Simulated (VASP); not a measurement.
# SrCa (R-3m) in VASP: further runs

The runs below take SrCa through single point, with r2SCAN.

Everything below comes from runs of VASP 6.6.1. Logs are shortened: lines on timing, memory, paths and dates and some standing lists are left out, and cuts for length are marked.

### 1 The cell of the first run

It takes space group R-3m (No. 166, trigonal). The conventional cell has a = 4.236 Å, b = 4.236 Å, c = 20.698 Å, α = 90.00°, β = 90.00°, γ = 120.00°. Sr (site symmetry -3m) has 6 Ca at 4.23 Å and 6 Sr at 4.24 Å within 5.5 Å. Within 5.5 Å of Ca (site symmetry -3m) lie 6 Sr at 4.23 Å and 6 Ca at 4.24 Å.

### 2 Single point, r2SCAN

File POSCAR:

```
SrCa
1.0
    2.1178175271      1.2227225855      6.8993234823
   -2.1178175271      1.2227225855      6.8993234823
    0.0000000000     -2.4454451711      6.8993234823
Sr Ca
1 1
Direct
    0.5000000000      0.5000000000      0.5000000000
    0.0000000000      0.0000000000      0.0000000000
```

File INCAR.step1:

```
SYSTEM = SrCa
  PREC = Accurate
  ENCUT = 520
  ISMEAR = -1
  SIGMA = 0.1
  LREAL = .FALSE.
  LASPH = .TRUE.
  NELM = 80
  NBANDS = 17
  GGA = PE
  ALGO = Normal
  EDIFF = 1E-4
  LWAVE = .TRUE.
  LCHARG = .FALSE.
```

File INCAR.step2:

```
SYSTEM = SrCa
  PREC = Accurate
  ENCUT = 520
  EDIFF = 1E-6
  ISMEAR = -1
  SIGMA = 0.1
  LREAL = .FALSE.
  LASPH = .TRUE.
  NELM = 80
  ALGO = Normal
  ISIF = 2
  LWAVE = .FALSE.
  LCHARG = .FALSE.
  METAGGA = R2SCAN
  LMIXTAU = .TRUE.
  NBANDS = 17
  ISTART = 1
```

File KPOINTS:

```
regular mesh
0
G
  8 8 8
  0 0 0
```

Potentials or basis: VASP PAW PBE potentials, release 64 (Sr_sv, Ca_sv).

Started as:

```console
$ cat potpaw_PBE.64/Sr_sv/POTCAR potpaw_PBE.64/Ca_sv/POTCAR > POTCAR
$ cp INCAR.step1 INCAR
$ mpirun -np 1 vasp_std > vasp.out
$ cp INCAR.step2 INCAR
$ mpirun -np 1 vasp_std > vasp.out
```

OUTCAR:

```text
SYSTEM = SrCa
   PREC = Accurate
   ENCUT = 520
   EDIFF = 1E-6
   ISMEAR = -1
   LREAL = .FALSE.
   LASPH = .TRUE.
   NELM = 80
   ISIF = 2
   METAGGA = R2SCAN
   ISTART = 1

 ion  position               nearest neighbor table
   1  0.500  0.500  0.500-
   2  0.000  0.000  0.000-

  LATTYP: Found a trigonal (rhomboedric) cell.
 ALAT       =     7.3198952255
 COS(alpha) =     0.8325838402

  Lattice vectors:

 A1 = (   2.1178175271,   1.2227225855,   6.8993234823)
 A2 = (  -2.1178175271,   1.2227225855,   6.8993234823)
 A3 = (   0.0000000000,  -2.4454451711,   6.8993234823)

Analysis of symmetry for initial positions (statically):
=====================================================================
 Subroutine PRICEL returns:
 Original cell was already a primitive cell.

 Routine SETGRP: Setting up the symmetry group for a
 trigonal (rhombohedral) supercell.

 Subroutine GETGRP returns: Found 12 space group operations
 (whereof 12 operations were pure point group operations)
 out of a pool of 12 trial point group operations.

The static configuration has the point symmetry D_3d.

Analysis of symmetry for dynamics (positions and initial velocities):
=====================================================================
 Subroutine PRICEL returns:
 Original cell was already a primitive cell.

 Routine SETGRP: Setting up the symmetry group for a
 trigonal (rhombohedral) supercell.

 Subroutine GETGRP returns: Found 12 space group operations
 (whereof 12 operations were pure point group operations)
 out of a pool of 12 trial point group operations.

The dynamic configuration has the point symmetry D_3d.

 Subroutine INISYM returns: Found 12 space group operations
 (whereof 12 operations are pure point group operations),
 and found     1 'primitive' translations

----------------------------------------------------------------------------------------

                                     Primitive cell

  volume of cell :     107.1949

  direct lattice vectors                    reciprocal lattice vectors
     2.117817527  1.222722585  6.899323482     0.236092106  0.136307834  0.048313916
    -2.117817527  1.222722585  6.899323482    -0.236092106  0.136307834  0.048313916
     0.000000000 -2.445445171  6.899323482     0.000000000 -0.272615667  0.048313916

  length of vectors
     7.319895226  7.319895226  7.319895259     0.276863762  0.276863762  0.276863751

  position of ions in fractional coordinates (direct lattice)
     0.500000000  0.500000000  0.500000000
     0.000000000  0.000000000  0.000000000

  ion indices of the primitive-cell ions
   primitive index   ion index
                 1           1
                 2           2

----------------------------------------------------------------------------------------

 KPOINTS: regular mesh

Automatic generation of k-mesh.
 Grid dimensions read from file:
 generate k-points for:    8    8    8

 Generating k-lattice:

  Cartesian coordinates                     Fractional coordinates (reciprocal lattice)
     0.029511513  0.017038479  0.006039239     0.125000000  0.000000000  0.000000000
    -0.029511513  0.017038479  0.006039239     0.000000000  0.125000000  0.000000000
     0.000000000 -0.034076958  0.006039239     0.000000000  0.000000000  0.125000000

  Length of vectors
     0.034607970  0.034607970  0.034607969

  Shift w.r.t. Gamma in fractional coordinates (k-lattice)
     0.000000000  0.000000000  0.000000000

 Subroutine IBZKPT returns following result:
 ===========================================

 Found     65 irreducible k-points:

 Following reciprocal coordinates:
            Coordinates               Weight
  0.000000  0.000000  0.000000      1.000000
  0.125000  0.000000  0.000000      6.000000
  0.250000  0.000000  0.000000      6.000000
  0.375000  0.000000  0.000000      6.000000
  0.500000  0.000000  0.000000      3.000000
  0.125000  0.125000  0.000000      6.000000
[... 16 lines left out ...]
  0.250000  0.125000  0.125000      6.000000
  0.375000  0.125000  0.125000      6.000000
 [... further k-points ...]
   k-points           NKPTS =     65   k-points in BZ     NKDIM =     65   number of bands    NBANDS=     17
   number of dos      NEDOS =    301   number of ions     NIONS =      2
   total plane-waves  NPLWV = 157464
   dimension x,y,z NGX =    54 NGY =   54 NGZ =   54
   dimension x,y,z NGXF=   108 NGYF=  108 NGZF=  108
   ions per type =               1   1
   NGX,Y,Z   is equivalent  to a cutoff of  12.26, 12.26, 12.26 a.u.
   NGXF,Y,Z  is equivalent  to a cutoff of  24.53, 24.53, 24.53 a.u.
 SYSTEM =  SrCa
   PREC   = accura    normal or accurate (medium, high low for compatibility)
   ISTART =      1    job   : 0-new  1-cont  2-samecut
   ICHARG =      0    charge: 1-file 2-atom 10-const
   ISPIN  =      1    spin polarized calculation?
   LNONCOLLINEAR =      F non collinear calculations
   LSORBIT =      F    spin-orbit coupling
   LASPH  =      T    aspherical Exc in radial PAW
   ENCUT  =  520.0 eV  38.22 Ry    6.18 a.u.  13.61 13.61 13.61*2*pi/ulx,y,z
   NELM   =     80;   NELMIN=  2; NELMDL=  0     # of ELM steps
   EDIFF  = 0.1E-05   stopping-criterion for ELM
   LREAL  =      F    real-space projection
   EDIFFG = 0.1E-04   stopping-criterion for IOM
   NSW    =      0    number of steps for IOM
   IBRION =     -1    ionic relax: 0-MD 1-quasi-New 2-CG
   NFREE  =      0    steps in history (QN), initial steepest desc. (CG)
   ISIF   =      2    stress and relaxation
   ISYM   =      2    0-nonsym 1-usesym 2-fastsym
   POTIM  = 0.5000    time-step for ionic-motion
   TEBEG  =    0.0;   TEEND  =   0.0 temperature during run
   PSTRESS=    0.0 pullay stress
   NELECT =      20.0000    total number of electrons
   NUPDOWN=      -1.0000    fix difference up-down
   EMIN   =  10.00;   EMAX   =-10.00  energy-range for DOS
   EFERMI =   0.00;   METHOD = LEGACY
   ISMEAR =    -1;   SIGMA  =   0.10  broadening in eV -4-tet -1-fermi 0-gaus
   EFERMI_NEDOS =   21; number of points for ismear=-14 and -15
   IALGO  =     38    algorithm
   IMIX   =      4    mixing-type and parameters
     AMIX     =   0.40;   BMIX     =  1.00
     AMIX_MAG =   1.60;   BMIX_MAG =  1.00
  volume/ion in A,a.u.               =      53.60       361.69
  Fermi-wavevector in a.u.,A,eV,Ry     =   0.935463  1.767769 11.906344  0.875092
  Thomas-Fermi vector in A             =   2.062373
   LORBIT       =      0    0 simple, 1 ext, 2 COOP (PROOUT), +10 PAW based schemes
   METAGGA = R2SCAN    functional components
   LHFCALC =     F    Hartree Fock is set to
   AEXX    =    0.0000 exact exchange contribution
   IVDW    =     0    specifies the selected vdW correction
   LEPSILON=     F    determine dielectric tensor
   LRPA    =     F    only Hartree local field effects (RPA)
 non-spin polarized calculation
  energy-cutoff  :      520.00
  volume of cell :      107.19
 maximum number of plane-waves:      2917
   NGX = 27   NGY = 27   NGZ = 27

 number of electron      20.0000001 magnetization

 Free energy of the ion-electron system (eV)
  ---------------------------------------------------
  ext. energy  EPLUGINS =         0.00000000
  ---------------------------------------------------
  free energy    TOTEN  =       -22.09792776 eV

  energy without entropy =      -22.01820019  energy(sigma->0) =      -22.05806397

 E-fermi :   1.3911     XC(G=0):  -7.6745

 val. band max:        1.3415968454   @ k =  -0.2500   0.5000   0.1250
 cond. band min:       1.4048305939   @ k =  -0.3750   0.5000   0.1250
 fundamental gap:      0.0632337484
 Fermi energy:         1.3910737342

 k-point     1 :       0.0000    0.0000    0.0000
  band No.  band energies     occupation
      1     -42.8730      2.00000
      2     -36.5800      2.00000
      3     -22.9614      2.00000
      4     -22.9245      2.00000
      5     -22.9245      2.00000
      6     -17.9295      2.00000
[... 9 lines left out ...]
     16       3.9642      0.00000
     17       5.0561      0.00000

 k-point     2 :       0.1250    0.0000    0.0000
  band No.  band energies     occupation
      1     -42.8725      2.00000
      2     -36.5783      2.00000
      3     -22.9604      2.00000
      4     -22.9311      2.00000
      5     -22.9261      2.00000
      6     -17.9261      2.00000
[... 9 lines left out ...]
     16       4.0434      0.00000
     17       4.8350      0.00000

 k-point     3 :       0.2500    0.0000    0.0000
  band No.  band energies     occupation
      1     -42.8715      2.00000
      2     -36.5744      2.00000
      3     -22.9582      2.00000
      4     -22.9471      2.00000
      5     -22.9301      2.00000
      6     -17.9419      2.00000
[... 9 lines left out ...]
     16       4.2635      0.00000
     17       4.5846      0.00000

 k-point     4 :       0.3750    0.0000    0.0000
  band No.  band energies     occupation
      1     -42.8704      2.00000
      2     -36.5704      2.00000
      3     -22.9630      2.00000
      4     -22.9559      2.00000
      5     -22.9340      2.00000
      6     -18.0004      2.00000
[... 9 lines left out ...]
     16       4.6328      0.00000
     17       4.9659      0.00000
[... 343 lines left out ...]
      1     -42.8730      2.00000
      2     -36.5800      2.00000
      3     -22.9613      2.00000
      4     -22.9245      2.00000
      5     -22.9245      2.00000
      6     -17.9297      2.00000
[... 9 lines left out ...]
     16       3.9980      0.00000
     17       5.0104      0.00000

 k-point    23 :       0.2500    0.1250    0.1250
  band No.  band energies     occupation
      1     -42.8725      2.00000
      2     -36.5783      2.00000
      3     -22.9603      2.00000
      4     -22.9311      2.00000
      5     -22.9261      2.00000
      6     -17.9264      2.00000
[... 9 lines left out ...]
     16       4.1029      0.00000
     17       4.6637      0.00000

 k-point    24 :       0.3750    0.1250    0.1250
  band No.  band energies     occupation
      1     -42.8715      2.00000
      2     -36.5744      2.00000
      3     -22.9581      2.00000
      4     -22.9471      2.00000
      5     -22.9301      2.00000
      6     -17.9418      2.00000
[... 9 lines left out ...]
     16       4.2515      0.00000
     17       4.4533      0.00000

 [... further k-points ...]

------------------------ aborting loop because EDIFF is reached ----------------------------------------

  FORCE on cell =-STRESS in cart. coord.  units (eV):
  Direction    XX          YY          ZZ          XY          YZ          ZX
  --------------------------------------------------------------------------------------
  -------------------------------------------------------------------------------------
  Total       -0.5848392     -0.5848393     -0.6806737      0.0000000      0.0000000     -0.0000000
  in kB       -8.7412357     -8.7412367    -10.1736162      0.0000000      0.0000000     -0.0000000
  external PRESSURE =      -9.2186962 kB  Pullay stress =       0.0000000 kB

 VOLUME and BASIS-vectors are now :
 -----------------------------------------------------------------------------
  energy-cutoff  :      520.00
  volume of cell :      107.19
      direct lattice vectors                 reciprocal lattice vectors
     2.117817527  1.222722585  6.899323482     0.236092106  0.136307834  0.048313916
    -2.117817527  1.222722585  6.899323482    -0.236092106  0.136307834  0.048313916
     0.000000000 -2.445445171  6.899323482     0.000000000 -0.272615667  0.048313916

 POSITION                                       TOTAL-FORCE (eV/Angst)
 -----------------------------------------------------------------------------------
      0.00000     -0.00000     10.34899        -0.000000      0.000000     -0.000000
      0.00000      0.00000      0.00000         0.000000     -0.000000      0.000000
 -----------------------------------------------------------------------------------
    total drift:                                0.000000     -0.000000      0.000000

  FREE ENERGIE OF THE ION-ELECTRON SYSTEM (eV)
  ---------------------------------------------------
  free  energy   TOTEN  =       -22.0979277602 eV

  energy  without entropy=      -22.0182001867  energy(sigma->0) =      -22.05806397
```

It took 43 min on 1 thread of Intel Xeon 8259CL, shared host; peak memory 0.51 GiB.

What came out:

| Quantity | Value |
| --- | --- |
| Free energy | -22.0979 eV |
| Pressure | -0.9 GPa |
| Band gap on the k mesh | zero (bands 10 and 11 overlap by 0.46 eV) |

Caveat: the PAW data sets were made with another functional, which shifts forces and pressure a little.

### 3 Single point, r2SCAN

This run uses another cell than the first one, of 54.84 Å³/atom.

File POSCAR:

```
SrCa
1.0
    2.1341090714      1.2321285135      6.9523972871
   -2.1341090714      1.2321285135      6.9523972871
    0.0000000000     -2.4642570271      6.9523972871
Sr Ca
1 1
Direct
    0.5000000000      0.5000000000      0.5000000000
    0.0000000000      0.0000000000      0.0000000000
```

File INCAR.step1:

```
SYSTEM = SrCa
PREC = Accurate
ENCUT = 520
ISMEAR = -1
SIGMA = 0.1
LREAL = .False.
LASPH = .True.
NELM = 100
NBANDS = 17
GGA = PE
ALGO = Normal
EDIFF = 1E-4
LWAVE = .True.
LCHARG = .False.
```

File INCAR.step2:

```
SYSTEM = SrCa
PREC = Accurate
ENCUT = 520
EDIFF = 1E-6
ISMEAR = -1
SIGMA = 0.1
LREAL = .False.
LASPH = .True.
NELM = 100
ALGO = Normal
ISIF = 2
LWAVE = .False.
LCHARG = .False.
METAGGA = R2SCAN
LMIXTAU = .True.
NBANDS = 17
ISTART = 1
```

File KPOINTS:

```
Automatic mesh
0
Gamma
  8 8 8
  0 0 0
```

Potentials or basis: VASP PAW PBE potentials, release 64 (Sr_sv, Ca_sv).

Started as:

```console
$ cat potpaw_PBE.64/Sr_sv/POTCAR potpaw_PBE.64/Ca_sv/POTCAR > POTCAR
$ cp INCAR.step1 INCAR
$ mpirun -np 1 vasp_std > vasp.out
$ cp INCAR.step2 INCAR
$ mpirun -np 1 vasp_std > vasp.out
```

OUTCAR:

```text
SYSTEM = SrCa
   PREC = Accurate
   ENCUT = 520
   EDIFF = 1E-6
   ISMEAR = -1
   LREAL = .False.
   LASPH = .True.
   NELM = 100
   ISIF = 2
   METAGGA = R2SCAN
   ISTART = 1

 ion  position               nearest neighbor table
   1  0.500  0.500  0.500-
   2  0.000  0.000  0.000-

  LATTYP: Found a trigonal (rhomboedric) cell.
 ALAT       =     7.3762043247
 COS(alpha) =     0.8325838402

  Lattice vectors:

 A1 = (   2.1341090714,   1.2321285135,   6.9523972871)
 A2 = (  -2.1341090714,   1.2321285135,   6.9523972871)
 A3 = (   0.0000000000,  -2.4642570271,   6.9523972871)

Analysis of symmetry for initial positions (statically):
=====================================================================
 Subroutine PRICEL returns:
 Original cell was already a primitive cell.

 Routine SETGRP: Setting up the symmetry group for a
 trigonal (rhombohedral) supercell.

 Subroutine GETGRP returns: Found 12 space group operations
 (whereof 12 operations were pure point group operations)
 out of a pool of 12 trial point group operations.

The static configuration has the point symmetry D_3d.

Analysis of symmetry for dynamics (positions and initial velocities):
=====================================================================
 Subroutine PRICEL returns:
 Original cell was already a primitive cell.

 Routine SETGRP: Setting up the symmetry group for a
 trigonal (rhombohedral) supercell.

 Subroutine GETGRP returns: Found 12 space group operations
 (whereof 12 operations were pure point group operations)
 out of a pool of 12 trial point group operations.

The dynamic configuration has the point symmetry D_3d.

 Subroutine INISYM returns: Found 12 space group operations
 (whereof 12 operations are pure point group operations),
 and found     1 'primitive' translations

----------------------------------------------------------------------------------------

[... 109 lines left out ...]
   IALGO  =     38    algorithm
   IMIX   =      4    mixing-type and parameters
     AMIX     =   0.40;   BMIX     =  1.00
     AMIX_MAG =   1.60;   BMIX_MAG =  1.00
  volume/ion in A,a.u.               =      54.84       370.11
  Fermi-wavevector in a.u.,A,eV,Ry     =   0.928322  1.754274 11.725254  0.861782
  Thomas-Fermi vector in A             =   2.054486
   LORBIT       =      0    0 simple, 1 ext, 2 COOP (PROOUT), +10 PAW based schemes
   METAGGA = R2SCAN    functional components
   LHFCALC =     F    Hartree Fock is set to
   AEXX    =    0.0000 exact exchange contribution
   IVDW    =     0    specifies the selected vdW correction
   LEPSILON=     F    determine dielectric tensor
   LRPA    =     F    only Hartree local field effects (RPA)
 non-spin polarized calculation
  energy-cutoff  :      520.00
  volume of cell :      109.69
 maximum number of plane-waves:      2970
   NGX = 27   NGY = 27   NGZ = 27

 number of electron      20.0000000 magnetization

 Free energy of the ion-electron system (eV)
  ---------------------------------------------------
  ext. energy  EPLUGINS =         0.00000000
  ---------------------------------------------------
  free energy    TOTEN  =       -22.08206930 eV

  energy without entropy =      -22.00205412  energy(sigma->0) =      -22.04206171

 E-fermi :   1.3132     XC(G=0):  -7.6038

 val. band max:        1.2680228689   @ k =  -0.2500   0.5000   0.1250
 cond. band min:       1.3187261988   @ k =  -0.3750   0.5000   0.1250
 fundamental gap:      0.0507033299
 Fermi energy:         1.3132463316

 k-point     1 :       0.0000    0.0000    0.0000
  band No.  band energies     occupation
      1     -43.0078      2.00000
      2     -36.7056      2.00000
      3     -23.0924      2.00000
      4     -23.0590      2.00000
      5     -23.0590      2.00000
      6     -18.0511      2.00000
[... 457 lines left out ...]
      4     -23.0797      2.00000
      5     -23.0641      2.00000
      6     -18.0625      2.00000
[... 9 lines left out ...]
     16       4.1322      0.00000
     17       4.3302      0.00000

 [... further k-points ...]

------------------------ aborting loop because EDIFF is reached ----------------------------------------

  FORCE on cell =-STRESS in cart. coord.  units (eV):
  Direction    XX          YY          ZZ          XY          YZ          ZX
  --------------------------------------------------------------------------------------
  -------------------------------------------------------------------------------------
  Total       -0.7672191     -0.7672191     -0.8702525      0.0000000      0.0000000      0.0000000
  in kB      -11.2065392    -11.2065404    -12.7115171      0.0000000      0.0000000      0.0000000
  external PRESSURE =     -11.7081989 kB  Pullay stress =       0.0000000 kB

 VOLUME and BASIS-vectors are now :
 -----------------------------------------------------------------------------
  energy-cutoff  :      520.00
  volume of cell :      109.69
      direct lattice vectors                 reciprocal lattice vectors
     2.134109071  1.232128513  6.952397287     0.234289806  0.135267275  0.047945093
    -2.134109071  1.232128513  6.952397287    -0.234289806  0.135267275  0.047945093
     0.000000000 -2.464257027  6.952397287     0.000000000 -0.270534550  0.047945093

 POSITION                                       TOTAL-FORCE (eV/Angst)
 -----------------------------------------------------------------------------------
      0.00000     -0.00000     10.42860         0.000000      0.000000      0.000000
      0.00000      0.00000      0.00000        -0.000000     -0.000000     -0.000000
 -----------------------------------------------------------------------------------
    total drift:                               -0.000000     -0.000000      0.000000

  FREE ENERGIE OF THE ION-ELECTRON SYSTEM (eV)
  ---------------------------------------------------
  free  energy   TOTEN  =       -22.0820693008 eV

  energy  without entropy=      -22.0020541211  energy(sigma->0) =      -22.04206171
```

Run time: 34 min. Hardware: 1 thread of Intel Xeon 8259CL, shared host; peak memory 0.55 GiB.

Results:

| Quantity | Value |
| --- | --- |
| Free energy | -22.0821 eV |
| Pressure | -1.2 GPa |
| Band gap on the k mesh | zero (bands 10 and 11 overlap by 0.49 eV) |

Caveat: the PAW data sets were made with another functional, which shifts forces and pressure a little.
